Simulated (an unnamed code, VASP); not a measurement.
## SnSO4 (SnSO4 monolayer (from P2_1/c)) in two plane-wave programs

One calculation is typed for both programs; each brings its own data sets. How far apart do they land? Of the first pair: The structure shown is the start of the unnamed-code relaxation below; VASP solves that cell, so the two are compared at the walk's first step.

Method: plane waves, with VASP 6.6.1 beside it; PBE, in the unnamed code.

### 1. The starting structure

The cell holds 12 atoms: 2 Sn, 2 S and 8 O. Its edges and angles: a = 7.291 Å, b = 5.288 Å, c = 35.221 Å, α = 90.0°, β = 90.0°, γ = 90.5°. Vacuum lies along c. The height across the vacuum is the one that the program set for its solve, not the one typed.

### 2. The unnamed code: relaxation, PBE

The unnamed code runs on its default PAW (the set named soft_2) files.

The two programs are compared at the cell with which this relaxation starts, whose forces are those of its first step.

The input, input.yaml:

```yaml
crystal:
  lattice:
    - [7.290948, 0.0, 0.0]
    - [-0.046573, 5.287849, 0.0]
    - [0.0, 0.0, 29.710686]
  atoms:
    - { symbol: Sn, position: [0.8814004, 0.498019, 0.5137377] }
    - { symbol: Sn, position: [0.3814004, 0.998019, 0.4862623] }
    - { symbol: S, position: [0.9314584, 0.0041799, 0.44967] }
    - { symbol: S, position: [0.4314584, 0.5041799, 0.55033] }
    - { symbol: O, position: [0.0, 0.0, 0.4038951] }
    - { symbol: O, position: [0.5798817, 0.5111608, 0.5157703] }
    - { symbol: O, position: [0.317246, 0.2753683, 0.541403] }
    - { symbol: O, position: [0.3171478, 0.7324579, 0.5428078] }
    - { symbol: O, position: [0.0798817, 0.0111608, 0.4842297] }
    - { symbol: O, position: [0.8172461, 0.7753683, 0.458597] }
    - { symbol: O, position: [0.8171478, 0.2324579, 0.4571922] }
    - { symbol: O, position: [0.5, 0.5, 0.5961049] }
  periodic: [true, true, false]
basis:
  ecutwfc: 420
  xc_grid: 2
hamiltonian:
  xc: pbe
kpoints:
  mp_grid: { grid: [5, 6, 1] }
scf:
  occupations: { method: fermi_dirac, width: 0.02 }
  max_iter: 100
relax:
  f_tol: 0.005
  max_steps: 60
  cell: {}
output:
  forces: true
checkpoint:
  write: "../cell.run"
  compress: false
  write_wavefunctions: false
  write_every: 100000
```

Launch:

```sh
$ dft run input.yaml --threads 4 --pin off --max-ram 10362MiB --backend cpu --events-out ev --progress --plain --runs-dir out
```

Numbers of over 12 decimals in the logs are rounded to 6 here.

The log of the run:

```text
Warning: crystal.periodic: the lattice vector that does not repeat stood 0.000° off the slab's normal, 29.711 Å along it as the deck builds it. The run solves the slab on a vector along the normal, 35.221 Å long, with every atom where it was (on the deck's vector they left 24.00 Å outside them, and the widest stretch free of ions among them is 1.36 Å). A fractional position that the run reports is one of the run's ce [...]
crystal.periodic: the lattice vector that does not repeat stood 0.000° off the slab's normal, 29.711 Å along it as the deck builds it. The run solves the slab on a vector along the normal, 35.221 Å long, with every atom where it was (on the deck's vector they left 24.00 Å outside them, and the widest stretch free of ions among them is 1.36 Å). A fractional position that the run reports is one of the run's cell, which [...]
Engine: dft, x86_64-unknown-linux-gnu
Pseudopotentials: kind: paw
Pseudopotential: Sn, paw, valence charge 14, recommended cutoff 420 eV (normal), Sn.paw
Pseudopotential: S, paw, valence charge 6, recommended cutoff 420 eV (normal), S.paw
Pseudopotential: O, paw, valence charge 6, recommended cutoff 420 eV (normal), O.paw
Functional definition: PBE
  parameter kappa = 0.804
  parameter beta = 0.066725
  exchange = pbe_x(kappa = kappa, mu = beta*pi^2/3)
  correlation = pbe_c(beta = beta)
Crystal: 12 atoms, lattice volume = 1357.905 Å³
Basis set: ecut = 420 eV, 26509 PW (Γ), exchange–correlation on 100×72×480 points (8 copies of the dense FFT grid, shifted against one another)
[...]
relax step  45: F+E_penalty+E_count = -18387.89692914 eV  Δ(F+E_penalty+E_count) = -3.034e-4 eV  max|allowed force component| = 9.841e-3 eV/Å  Δτ_max = 0.0037 Å  P = +0.006 N/m  Ω = 1522.482 Å³  energy of the carried Pulay correction = -1.573e-3 eV  fix = [c, alpha, beta]  reactions: c +0.000 N/m  (6 SCF iters, dr2 threshold 4.51e-8 eV, accepted)
[...]
relax step  46: F+E_penalty+E_count = -18387.89720018 eV  Δ(F+E_penalty+E_count) = -2.710e-4 eV  max|allowed force component| = 5.976e-3 eV/Å  Δτ_max = 0.0026 Å  P = -0.005 N/m  Ω = 1521.926 Å³  energy of the carried Pulay correction = -1.329e-3 eV  fix = [c, alpha, beta]  reactions: c +0.000 N/m  (6 SCF iters, dr2 threshold 6.05e-9 eV, accepted)
[...]
relax step  47: F+E_penalty+E_count = -18387.89741648 eV  Δ(F+E_penalty+E_count) = -2.163e-4 eV  max|allowed force component| = 4.896e-3 eV/Å  Δτ_max = 0.0023 Å  P = +0.000 N/m  Ω = 1521.446 Å³  energy of the carried Pulay correction = -1.119e-3 eV  fix = [c, alpha, beta]  reactions: c +0.000 N/m  (6 SCF iters, dr2 threshold 2.23e-9 eV, accepted)
[...]
relax step  48: F+E_penalty+E_count = -18387.89857202 eV  Δ(F+E_penalty+E_count) = -1.156e-3 eV  max|allowed force component| = 4.931e-3 eV/Å  Δτ_max = 0.0000 Å  P = +0.003 N/m  Ω = 1521.446 Å³  fix = [c, alpha, beta]  reactions: c +0.000 N/m  stress off target by 1.69e-2 N/m on what of the cell is left free  SCF on the basis re-selected at this cell (its energy is not comparable with the rows above)  (7 SCF iters)
basis re-selected at this cell: Δ(F+E_penalty+E_count) = -1.156e-3 eV, ΔP = +0.003 N/m vs the last step (what re-selecting the basis moved, of the pressure what is left beyond the Pulay correction that the steps carried, after the strain that the cell walked since its last selection, with what the two solves' SCF thresholds leave and, on support functions, any second-order correction that the steps lacked; it is no m [...]
SCF converged after 7 iterations
Free energy (F): -18387.898572 eV
Harris-Foulkes:  -18387.898572 eV  (|F-HF|=2.22e-9)
Internal energy: -18387.898572 eV  (E = F + TS)
E sigma→0 (E₀):  -18387.898572 eV
Fermi energy:    -5.641694 eV
--- Per-component energies (eV) ---
  E_band       = -1577.149028
  E_kinetic    = 2011.413180
  E_local      = -127475.290643  (includes V_loc(G=0)·N_el)
  E_nonlocal   = 370.583507
  E_hartree    = 62818.753747
  E_xc         = -1550.514491
  E_vxc        = -1120.754812  (∫ρ·V_xc dr)
  E_paw        = -10734.823670  (= ΣΔE_a)
  E_vpaw       = -1000.627261  (= ΣTr[D̂ρ^β])
  E_aug_tail   = 0.019429  (compensation charges beyond the density's cutoff)
  E_ewald      = 56171.960370
  E_smearing   = -0.000000  (= −TS)
  E_closure    = -0.000000  (closes the sum)
  Σ components = -18387.898572   (vs F -18387.898572, Δ=0.00e0)
--- Forces (eV/Å), atoms counted from 1 ---
  atom   1  Sn    -0.00153675    -0.00195508     0.00040203
  atom   2  Sn    -0.00153675    -0.00195508    -0.00040203
  atom   3  S      0.00237473     0.00234727    -0.00493072
  atom   4  S      0.00237473     0.00234727     0.00493072
  atom   5  O     -0.00083036    -0.00011607     0.00200420
  atom   6  O      0.00201501     0.00003708    -0.00082238
  atom   7  O     -0.00078205    -0.00230091    -0.00026127
  atom   8  O     -0.00124029     0.00199205    -0.00141874
  atom   9  O      0.00201501     0.00003708     0.00082238
  atom  10  O     -0.00078205    -0.00230091     0.00026127
  atom  11  O     -0.00124029     0.00199205     0.00141874
  atom  12  O     -0.00083036    -0.00011607    -0.00200420
  max |Σ_I F_I| component: 8.70e-6 eV/Å
--- 2D stress c σ (N/m, compression-positive) ---
        0.016821       0.001498       0.000000
        0.001498      -0.011257       0.000000
        0.000000       0.000000       0.000000
  P = ½ c Tr σ = 0.0028 N/m
--- Relaxed structure (44 steps of the walk, 41 accepted, 4 SCFs on fresh bases) ---
  F+E_penalty+E_count = -18387.89857202 eV   max|allowed force component| = 4.931e-3 eV/Å   (the final SCF, on the basis selected at the relaxed cell)
  cell:  # Å, volume = 1521.4457 Å³
    - [8.161496, -0.095891, 0.0]
    - [-0.121680, 5.294168, 0.0]
    - [0.0, 0.0, 35.221370]
  atoms:
    - { symbol: Sn, position: [0.827589, 0.498191, 0.438340] }
    - { symbol: Sn, position: [0.327589, 0.998191, 0.405201] }
    - { symbol: S, position: [0.941735, 0.00683523, 0.388145] }
    - { symbol: S, position: [0.441735, 0.506835, 0.455396] }
    - { symbol: O, position: [0.015065, 0.071524, 0.351993] }
    - { symbol: O, position: [0.567427, 0.533604, 0.422949] }
    - { symbol: O, position: [0.373176, 0.237350, 0.455045] }
    - { symbol: O, position: [0.302143, 0.673681, 0.443995] }
    - { symbol: O, position: [0.067427, 0.033604, 0.420593] }
    - { symbol: O, position: [0.873176, 0.737350, 0.388497] }
    - { symbol: O, position: [0.802143, 0.173681, 0.399546] }
    - { symbol: O, position: [0.515065, 0.571524, 0.491548] }
```

The job ended after 21 min (4 threads of Intel Xeon Platinum 8259CL at 2.50GHz (Skylake/Cascade Lake), shared host; peak memory 2.9 GiB).

Reading the cycles: dr2 is the Hartree energy of the density residual (eV), the measure of convergence; HF is the Harris–Foulkes estimate of the energy, which meets the free energy F at convergence.

### 3. VASP: single point, PBE, start cell, pair 1

The same cell, functional, mesh and smearing now go to VASP, with its own data sets.

Lines of VASP's logs that name or quote its potential files are left out.

The input, INCAR:

```
SYSTEM = SnSO4
PREC = Accurate
ENCUT = 520
EDIFF = 1E-06
NELM = 120
ISMEAR = -1
SIGMA = 0.02
LREAL = .FALSE.
ALGO = Normal
GGA = PE
NBANDS = 56
LORBIT = 11
LWAVE = .FALSE.
LCHARG = .FALSE.
ISIF = 2
LDIPOL = .TRUE.
IDIPOL = 3
DIPOL = 0.5 0.5 0.422
LVHAR = .TRUE.
LASPH = .TRUE.
GGA_COMPAT = .FALSE.
EFERMI = MIDGAP
NELMDL = -8
KPAR = 2
```

The input, POSCAR:

```
SnSO4
1.0
    7.2909480000      0.0000000000      0.0000000000
   -0.0465730000      5.2878490000      0.0000000000
    0.0000000000      0.0000000000     35.2213700000
Sn S O
2 2 8
Direct
    0.8814004007      0.4980189960      0.4333590374
    0.3814004007      0.9980189960      0.4101824262
    0.9314584223      0.0041799132      0.3793152850
    0.4314584223      0.5041799132      0.4642261786
    0.9999999654      0.9999999527      0.3407022498
    0.5798817305      0.5111608236      0.4350736215
    0.3172460530      0.2753682547      0.4566958923
    0.3171477854      0.7324578955      0.4578808831
    0.0798817305      0.0111608236      0.4084678421
    0.8172460530      0.7753682546      0.3868455713
    0.8171477854      0.2324578955      0.3856605805
    0.4999999654      0.4999999527      0.5028392138
```

The input, KPOINTS:

```
Automatic mesh
0
Gamma
5 6 1
0 0 0
```

The projector-augmented-wave data sets are Sn_d, S and O (PBE family, release 64).

Launch:

```sh
$ mpirun -np 2 vasp_std
```

The log of the run:

```text
[banner, memory and clock lines left out]
running    2 mpi-ranks, on    1 nodes
 distrk:  each k-point on    1 cores,    2 groups
 distr:  one band on    1 cores,    1 groups

 POSCAR found type information on POSCAR SnS O
 POSCAR found :  3 types and      12 ions
 LDA part: xc-table for (Slater+PW92), standard interpolation
 POSCAR, INCAR and KPOINTS ok, starting setup
 FFT: planning ... GRIDC
 FFT: planning ... GRID_SOFT
 FFT: planning ... GRID
 WAVECAR not read
 entering main loop
       N       E                     dE             d eps       ncg     rms          rms(c)
DAV:   1     0.913489937529E+03    0.91349E+03   -0.33191E+04  2224   0.115E+03
DAV:   2     0.160439852594E+03   -0.75305E+03   -0.71408E+03  2680   0.264E+02
DAV:   3    -0.701895781872E+02   -0.23063E+03   -0.22822E+03  2176   0.160E+02
DAV:   4    -0.831678599370E+02   -0.12978E+02   -0.12892E+02  2096   0.514E+01
DAV:   5    -0.836386942513E+02   -0.47083E+00   -0.47036E+00  2696   0.898E+00
DAV:   6    -0.836499055586E+02   -0.11211E-01   -0.11208E-01  2448   0.134E+00
DAV:   7    -0.836502329672E+02   -0.32741E-03   -0.32735E-03  2712   0.251E-01
DAV:   8    -0.836502417881E+02   -0.88209E-05   -0.88197E-05  2224   0.384E-02    0.631E+01
DAV:   9    -0.708874887260E+02    0.12763E+02   -0.56437E+01  2344   0.339E+01    0.381E+01
DAV:  10    -0.709384404580E+02   -0.50952E-01   -0.64417E+00  2600   0.176E+01    0.392E+00
DAV:  11    -0.709114125111E+02    0.27028E-01   -0.76223E-01  2240   0.469E+00    0.167E+00
DAV:  12    -0.709157392617E+02   -0.43268E-02   -0.69941E-02  2368   0.141E+00    0.857E-01
DAV:  13    -0.709180239938E+02   -0.22847E-02   -0.28782E-02  2768   0.109E+00    0.381E-01
DAV:  14    -0.709204877111E+02   -0.24637E-02   -0.92870E-03  2056   0.501E-01    0.150E-01
DAV:  15    -0.709219181322E+02   -0.14304E-02   -0.34960E-03  2752   0.256E-01    0.954E-02
DAV:  16    -0.709230185838E+02   -0.11005E-02   -0.14082E-03  2600   0.203E-01    0.613E-02
DAV:  17    -0.709245811287E+02   -0.15625E-02   -0.10813E-03  2064   0.129E-01    0.391E-02
DAV:  18    -0.709250178362E+02   -0.43671E-03   -0.23246E-04  2448   0.670E-02    0.211E-02
DAV:  19    -0.709254959541E+02   -0.47812E-03   -0.17683E-04  2136   0.458E-02    0.337E-02
DAV:  20    -0.709257814756E+02   -0.28552E-03   -0.64415E-05  2192   0.322E-02    0.258E-02
DAV:  21    -0.709258909167E+02   -0.10944E-03   -0.11454E-04  2128   0.481E-02    0.130E-02
DAV:  22    -0.709259072032E+02   -0.16287E-04   -0.15150E-05  1992   0.167E-02    0.126E-02
DAV:  23    -0.709259077423E+02   -0.53908E-06   -0.39698E-07  1272   0.310E-03
   1 F= -.70925908E+02 E0= -.70925908E+02  d E =0.000000E+00
```

OUTCAR, selected parts (step 3):

```text
ion  position               nearest neighbor table
   1  0.881  0.498  0.433-   6 2.20  11 2.24  10 2.25   3 3.25
   2  0.381  0.998  0.410-   9 2.20   8 2.24   7 2.25   4 3.25
   3  0.931  0.004  0.379-   5 1.45  10 1.49  11 1.49   9 1.49   1 3.25
   4  0.431  0.504  0.464-  12 1.45   7 1.49   8 1.49   6 1.49   2 3.25
   5  1.000  1.000  0.341-   3 1.45
   6  0.580  0.511  0.435-   4 1.49   1 2.20
   7  0.317  0.275  0.457-   4 1.49   2 2.25
   8  0.317  0.732  0.458-   4 1.49   2 2.24
   9  0.080  0.011  0.408-   3 1.49   2 2.20
  10  0.817  0.775  0.387-   3 1.49   1 2.25
  11  0.817  0.232  0.386-   3 1.49   1 2.24
  12  0.500  0.500  0.503-   4 1.45

  LATTYP: Found a simple monoclinic cell.
 ALAT       =     5.2880540931
 B/A-ratio  =     6.6605540299
 C/A-ratio  =     1.3787582108
 COS(beta)  =    -0.0088072095

 Subroutine GETGRP returns: Found  2 space group operations
 (whereof  1 operations were pure point group operations)

The static configuration has the point symmetry C_1 .
 The point group associated with its full space group is C_1h.

 Found     16 irreducible k-points:

   k-points           NKPTS =     16   k-points in BZ     NKDIM =     16   number of bands    NBANDS=     56

   dimension x,y,z NGX =    54 NGY =   40 NGZ =  270
   dimension x,y,z NGXF=   108 NGYF=   80 NGZF=  540

   ENCUT  =  520.0 eV  38.22 Ry    6.18 a.u.  13.56  9.83 65.49*2*pi/ulx,y,z

   NELECT =      88.0000    total number of electrons

 k-points in reciprocal lattice and weights: Automatic mesh
   0.00000000  0.00000000  0.00000000       0.033
   0.20000000  0.00000000  0.00000000       0.067
   0.40000000 -0.00000000  0.00000000       0.067
   0.00000000  0.16666667  0.00000000       0.067
   0.20000000  0.16666667  0.00000000       0.067
   0.40000000  0.16666667  0.00000000       0.067
  -0.40000000  0.16666667  0.00000000       0.067
  -0.20000000  0.16666667  0.00000000       0.067
   0.00000000  0.33333333  0.00000000       0.067
[...]
0.20000000  0.50000000  0.00000000       0.067
   0.40000000  0.50000000  0.00000000       0.067

 dipolmoment           0.000000      0.000000      0.000395 electrons x Angstroem

 average (electrostatic) potential at core
       1-112.5439       2-112.5439       3-101.1507       4-101.1506       5 -79.8120
       6 -81.5799       7 -81.2070       8 -81.2479       9 -81.5800      10 -81.2071
      11 -81.2480      12 -79.8117

 E-fermi :  -4.7918

 k-point     1 :       0.0000    0.0000    0.0000
  band No.  band energies     occupation
    ...
     40      -7.7300      2.00000
     41      -6.9989      2.00000
     42      -6.9623      2.00000
     43      -6.7048      2.00000
     44      -6.6231      2.00000
     45      -2.9541      0.00000
     46      -2.1907      0.00000
     47      -1.7928      0.00000
     48      -1.6688      0.00000
     49      -1.1563      0.00000
    ...

 k-point     2 :       0.2000    0.0000    0.0000
  band No.  band energies     occupation
    ...
     40      -7.7519      2.00000
     41      -6.9745      2.00000
     42      -6.9581      2.00000
     43      -6.6969      2.00000
     44      -6.6307      2.00000
     45      -2.9116      0.00000
     46      -2.3205      0.00000
     47      -1.8023      0.00000
     48      -1.7035      0.00000
     49      -1.2348      0.00000
    ...

 k-point     3 :       0.4000   -0.0000    0.0000
  band No.  band energies     occupation
    ...
     40      -7.7608      2.00000
     41      -6.9463      2.00000
     42      -6.9448      2.00000
     43      -6.6761      2.00000
     44      -6.6508      2.00000
     45      -2.7833      0.00000
     46      -2.5714      0.00000
     47      -1.8067      0.00000
     48      -1.7697      0.00000
     49      -1.3445      0.00000
    ...

  Total        5.6855333      5.0905658     -0.6666467      0.4149035      0.0000000      0.0000000
  in kB        6.7083003      6.0063046     -0.7865694      0.4895402      0.0000000      0.0000000
  external PRESSURE =       3.9760118 kB  Pullay stress =       0.0000000 kB

  energy-cutoff  :      520.00
  volume of cell :     1357.90
      direct lattice vectors                 reciprocal lattice vectors
     7.290948000  0.000000000  0.000000000     0.137156375  0.001208012  0.000000000
    -0.046573000  5.287849000  0.000000000     0.000000000  0.189112813  0.000000000
     0.000000000  0.000000000 35.221370000     0.000000000  0.000000000  0.028391854

 POSITION                                       TOTAL-FORCE (eV/Angst)
 -----------------------------------------------------------------------------------
      6.40305      2.63345     15.26350        -0.291107      0.095123     -0.504530
      2.73429      5.27737     14.44719        -0.291107      0.095123      0.504530
      6.79102      0.02210     13.36000         0.546401     -0.118609     -3.527924
      3.12226      2.66603     16.35068         0.546401     -0.118609      3.527924
      7.24437      5.28785     12.00000         0.097368      0.049543      0.740514
      4.20408      2.70294     15.32389         0.977363      0.007693     -1.331112
      2.30020      1.45611     16.08546        -0.637514     -1.010564     -1.035345
      2.27820      3.87313     16.12719        -0.692511      0.976814     -0.975051
      0.58189      0.05902     14.38680         0.977363      0.007693      1.331112
      5.92239      4.10003     13.62523        -0.637514     -1.010564      1.035345
      5.94696      1.22920     13.58349        -0.692511      0.976814      0.975051
      3.62219      2.64392     17.71069         0.097368      0.049543     -0.740514
 -----------------------------------------------------------------------------------
    total drift:                                0.000101     -0.001345      0.004612

  FREE ENERGIE OF THE ION-ELECTRON SYSTEM (eV)
  ---------------------------------------------------
  free  energy   TOTEN  =       -70.9259077423 eV

  energy  without entropy=      -70.9259077423  energy(sigma->0) =      -70.92590774

 vacuum level on the upper side and lower side of the slab         1.451         1.450

 total charge
# of ion       s       p       d       tot
------------------------------------------
    1        1.390   0.556  10.024  11.970
    2        1.390   0.556  10.024  11.970
    3        1.234   2.302   0.000   3.536
    4        1.234   2.302   0.000   3.536
    5        1.598   3.523   0.000   5.121
    6        1.578   3.599   0.000   5.177
    7        1.584   3.567   0.000   5.152
    8        1.584   3.564   0.000   5.148
    9        1.578   3.599   0.000   5.177
   10        1.584   3.567   0.000   5.152
   11        1.584   3.564   0.000   5.148
   12        1.598   3.523   0.000   5.121
--------------------------------------------------
tot         17.937  34.222  20.047  72.206

[... 3 further parts left out ...]
```

The gap is read on the k-mesh alone, so it is an upper bound where the band edges lie off the mesh.

(Part 1 of 2 ends here.)

[Lines on the potential files, build, host, timing and source positions are cut from VASP's logs without a mark.]

[Logs are printed without paths, hosts, clocks, repeated set-up lines and the standing remarks that a program may print on its own settings, such as how far it seeks lower states.]

[Hosts, paths, dates, database ids (printed as entryN), source tags and the programs' standing remarks are cut or masked in the printed files.]

[VASP runs that did not converge can be left out without a line of their own.]
